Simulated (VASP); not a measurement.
LiBH$_{4}$ in VASP 6.6.1, single-point calculation

INCAR

```
LCHARG = .FALSE.
NBANDS = 14
ENCUT = 520
PREC = Accurate
ISIF = 2
NELM = 120
EDIFF = 1E-7
NSW = 0
LREAL = .FALSE.
ISMEAR = 0
IBRION = -1
SIGMA = 0.1
LASPH = .TRUE.
GGA = PE
LWAVE = .FALSE.
```

KPOINTS

```
KPOINTS created by Atomic Simulation Environment
0
Gamma
8 8 8
0 0 0
```

POSCAR

```
Li B  H
 1.0000000000000000
     0.0000000000000000    2.8433870066000000    2.8433870066000000
     2.9636622769000001    0.0000000000000000    2.8433870066000000
     2.9636622769000001    2.8433870066000000    0.0000000000000000
 Li  B   H
   1   1   4
Cartesian
  0.0000000000000001  0.0000000000000001  0.0000000000000001
  2.9636622768999996  2.8433870066000004  2.8433870066000004
  2.2590361905066043  2.1448025166560862  2.1448025166560862
  2.2590361905066043  3.5419714965439146  3.5419714965439146
  3.6682883632933958  3.5419714965439137  2.1448025166560858
  3.6682883632933967  2.1448025166560862  3.5419714965439146
```

The recommended PBE PAW datasets give the neutral cell 10 valence electrons.

Command

```
mpirun -np 1 vasp_std
```

OSZICAR

```
N       E                     dE             d eps       ncg     rms          rms(c)
DAV:   1     0.773759126883E+01    0.77376E+01   -0.36931E+03  1652   0.630E+02
DAV:   2    -0.247522940870E+02   -0.32490E+02   -0.31272E+02  2150   0.125E+02
DAV:   3    -0.263661360201E+02   -0.16138E+01   -0.16102E+01  2390   0.238E+01
DAV:   4    -0.264057151943E+02   -0.39579E-01   -0.39577E-01  2080   0.352E+00
DAV:   5    -0.264063978158E+02   -0.68262E-03   -0.68262E-03  2424   0.375E-01    0.772E+00
DAV:   6    -0.242584704744E+02    0.21479E+01   -0.27163E+00  1946   0.679E+00    0.398E+00
DAV:   7    -0.237898232409E+02    0.46865E+00   -0.11216E+00  2218   0.439E+00    0.127E+00
DAV:   8    -0.237705820851E+02    0.19241E-01   -0.82419E-02  2164   0.170E+00    0.206E-01
DAV:   9    -0.237750064520E+02   -0.44244E-02   -0.10857E-02  2380   0.583E-01    0.145E-01
DAV:  10    -0.237749709891E+02    0.35463E-04   -0.13722E-03  2030   0.168E-01    0.252E-02
DAV:  11    -0.237750437736E+02   -0.72784E-04   -0.12566E-04  2042   0.665E-02    0.141E-02
DAV:  12    -0.237750453889E+02   -0.16153E-05   -0.11003E-05  2110   0.195E-02    0.465E-03
DAV:  13    -0.237750459789E+02   -0.59003E-06   -0.23861E-06  2042   0.855E-03    0.137E-03
DAV:  14    -0.237750462938E+02   -0.31492E-06   -0.21486E-07  2066   0.301E-03    0.265E-04
DAV:  15    -0.237750462733E+02    0.20567E-07   -0.27760E-09  1554   0.320E-04
   1 F= -.23775046E+02 E0= -.23775046E+02  d E =-.193586E-12
```

From OUTCAR

```
k-points           NKPTS =     59   k-points in BZ     NKDIM =     59   number of bands    NBANDS=     14

   NELECT =      10.0000    total number of electrons

   dimension x,y,z NGX =    30 NGY =   32 NGZ =   32
   dimension x,y,z NGXF=    60 NGYF=   64 NGZF=   64

  energy-cutoff  :      520.00
  volume of cell :       47.92
      direct lattice vectors                 reciprocal lattice vectors
     0.000000000  2.843387007  2.843387007    -0.168710181  0.175846622  0.175846622
     2.963662277  0.000000000  2.843387007     0.168710181 -0.175846622  0.175846622
     2.963662277  2.843387007  0.000000000     0.168710181  0.175846622 -0.175846622

 k-points in reciprocal lattice and weights: KPOINTS created by Atomic Simulation Env
   0.00000000  0.00000000  0.00000000       0.002
   0.12500000  0.00000000  0.00000000       0.016
   0.25000000  0.00000000  0.00000000       0.016
   0.37500000  0.00000000  0.00000000       0.016
   0.50000000  0.00000000  0.00000000       0.008
   0.12500000  0.12500000  0.00000000       0.008
   0.25000000  0.12500000  0.00000000       0.031
   0.37500000  0.12500000  0.00000000       0.031
   ...

 E-fermi :  -1.8368

 k-point     1 :       0.0000    0.0000    0.0000
  band No.  band energies     occupation
      1     -46.6854      2.00000
      2      -9.8921      2.00000
      3      -2.4082      2.00000
      4      -2.2968      2.00000
      5      -2.2968      2.00000
      6       4.9700      0.00000
      7       6.5743      0.00000
      8       6.7777      0.00000
      9       6.7777      0.00000
     10       8.8090      0.00000
     11       9.8135      0.00000
     12      10.4180      0.00000
     13      10.4181      0.00000
     14      11.6722      0.00000

 k-point     2 :       0.1250    0.0000    0.0000
  band No.  band energies     occupation
      1     -46.6854      2.00000
      2      -9.7676      2.00000
      3      -2.7813      2.00000
      4      -2.4154      2.00000
      5      -2.3314      2.00000
      6       5.1821      0.00000
      7       6.1651      0.00000
      8       6.7248      0.00000
      9       6.8932      0.00000
     10       9.2783      0.00000
     11       9.5274      0.00000
     12       9.7658      0.00000
     13      11.0353      0.00000
     14      12.9188      0.00000

 k-point     3 :       0.2500    0.0000    0.0000
  band No.  band energies     occupation
      1     -46.6852      2.00000
      2      -9.4209      2.00000
      3      -3.7689      2.00000
      4      -2.5423      2.00000
      5      -2.4103      2.00000
      6       4.6730      0.00000
      7       6.5746      0.00000
      8       6.8002      0.00000
      9       6.8854      0.00000
     10       9.5056      0.00000
     11       9.6176      0.00000
     12       9.8162      0.00000
     13      13.2441      0.00000
     14      14.9615      0.00000

 k-point     4 :       0.3750    0.0000    0.0000
  band No.  band energies     occupation
      1     -46.6851      2.00000
      2      -8.9690      2.00000
      3      -4.7626      2.00000
      4      -2.6566      2.00000
      5      -2.4839      2.00000
      6       4.1070      0.00000
      7       6.2410      0.00000
      8       6.5678      0.00000
      9       7.9226      0.00000
     10      10.0511      0.00000
     11      10.5970      0.00000
     12      10.8165      0.00000
     13      14.0718      0.00000
     14      15.4851      0.00000

 ...

  Total        0.0360616      0.0568020      0.0568020      0.0000000      0.0000000      0.0000000
  in kB        1.2056605      1.8990812      1.8990812      0.0000000      0.0000000      0.0000000
  external PRESSURE =       1.6679409 kB  Pullay stress =       0.0000000 kB

 POSITION                                       TOTAL-FORCE (eV/Angst)
 -----------------------------------------------------------------------------------
      0.00000      0.00000      0.00000         0.000000      0.000000      0.000000
      2.96366      2.84339      2.84339         0.000000      0.000000      0.000000
      2.25904      2.14480      2.14480        -0.078292     -0.076998     -0.076998
      2.25904      3.54197      3.54197        -0.078292      0.076998      0.076998
      3.66829      3.54197      2.14480         0.078292      0.076998     -0.076998
      3.66829      2.14480      3.54197         0.078292     -0.076998      0.076998
 -----------------------------------------------------------------------------------
    total drift:                               -0.000002      0.000001      0.000001

  FREE ENERGIE OF THE ION-ELECTRON SYSTEM (eV)
  ---------------------------------------------------
  free  energy   TOTEN  =       -23.7750462733 eV

  energy  without entropy=      -23.7750462733  energy(sigma->0) =      -23.77504627
```

It converged. Results: gap between bands v and c on the k mesh 6.21 eV; least direct gap on the k mesh 6.42 eV; pressure 0.2 GPa; largest force 0.13 eV/Å. Band v is the last that the valence electrons fill when counted band by band, and c is the next.

On sound settings PBE gives a gap of 6.21 eV on its mesh and a pressure of 0.2 GPa for the intended cell.

The run took about 44 s on one core of a shared host (Intel Xeon Platinum 8488C) and held 0.19 GiB at most.
